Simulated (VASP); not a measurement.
**VASP 6.6.1 run: CsGeBr3**

INCAR

```
PREC = Accurate
LASPH = .TRUE.
SIGMA = 0.02
ENCUT = 520
LCHARG = .FALSE.
ISMEAR = -1
NBANDS = 30
LWAVE = .FALSE.
ISIF = 2
LREAL = .FALSE.
NSW = 0
IBRION = -1
EDIFF = 1E-5
NELM = 120
GGA = PE
```

KPOINTS

```
KPOINTS created by Atomic Simulation Environment
0
Gamma
4 4 4
0 0 0
```

POSCAR

```
Cs Ge Br
 1.0000000000000000
     4.1312781524915465    2.3851945534215475    3.2489305491122358
    -4.1312781524915465    2.3851945534215475    3.2489305491122358
     0.0000000000000000   -4.7703891068930950    3.2489305490755283
 Cs  Ge  Br
   1   1   3
Cartesian
 -0.0000000000000000 -0.0000000000000342  0.0066618673420391
  0.0000000000000001 -0.0000000000239656  4.6716371860576702
 -1.8805648542419096 -1.0857446248424163  3.3724435557283274
 -0.0000000000000000  2.1714892496329306  3.3724435557450363
  1.8805648542419096 -1.0857446248424163  3.3724435557283274
```

The recommended PBE PAW datasets give the neutral cell 44 valence electrons.

Command

```
mpirun -np 1 vasp_std
```

How does this run end, and what does it give?

It converged. Results: gap between bands v and c on the k mesh 1.64 eV; least direct gap on the k mesh 1.64 eV; pressure 0.5 GPa; largest force 0.26 eV/Å. Band v is the last that the valence electrons fill when counted band by band, and c is the next.

OSZICAR

```
N       E                     dE             d eps       ncg     rms          rms(c)
DAV:   1     0.375894143786E+03    0.37589E+03   -0.19142E+04   968   0.183E+03
DAV:   2     0.372928990317E+02   -0.33860E+03   -0.32429E+03   902   0.483E+02
DAV:   3    -0.141681799310E+02   -0.51461E+02   -0.51081E+02   920   0.133E+02
DAV:   4    -0.162665459031E+02   -0.20984E+01   -0.20915E+01   980   0.339E+01
DAV:   5    -0.163145703043E+02   -0.48024E-01   -0.48003E-01   998   0.464E+00    0.535E+00
DAV:   6    -0.159516063784E+02    0.36296E+00   -0.61328E-01  1212   0.468E+00    0.328E+00
DAV:   7    -0.159278917298E+02    0.23715E-01   -0.26786E-01   960   0.223E+00    0.112E+00
DAV:   8    -0.159328684461E+02   -0.49767E-02   -0.30293E-02  1000   0.136E+00    0.178E-01
DAV:   9    -0.159336418120E+02   -0.77337E-03   -0.36798E-03  1036   0.513E-01    0.786E-02
DAV:  10    -0.159339354700E+02   -0.29366E-03   -0.50325E-04   948   0.129E-01    0.402E-02
DAV:  11    -0.159340138068E+02   -0.78337E-04   -0.13822E-04   966   0.820E-02    0.120E-02
DAV:  12    -0.159340157527E+02   -0.19460E-05   -0.14011E-05   774   0.208E-02
   1 F= -.15934016E+02 E0= -.15934016E+02  d E =-.211885E-12
```

On sound settings PBE gives a gap of 1.64 eV on its mesh and a pressure of 0.5 GPa for the intended cell.

The VASP run behind this (5 atoms in its input) took 54 s (wall time) on one MPI rank of Intel Xeon Platinum 8488C. The host was shared with other jobs.
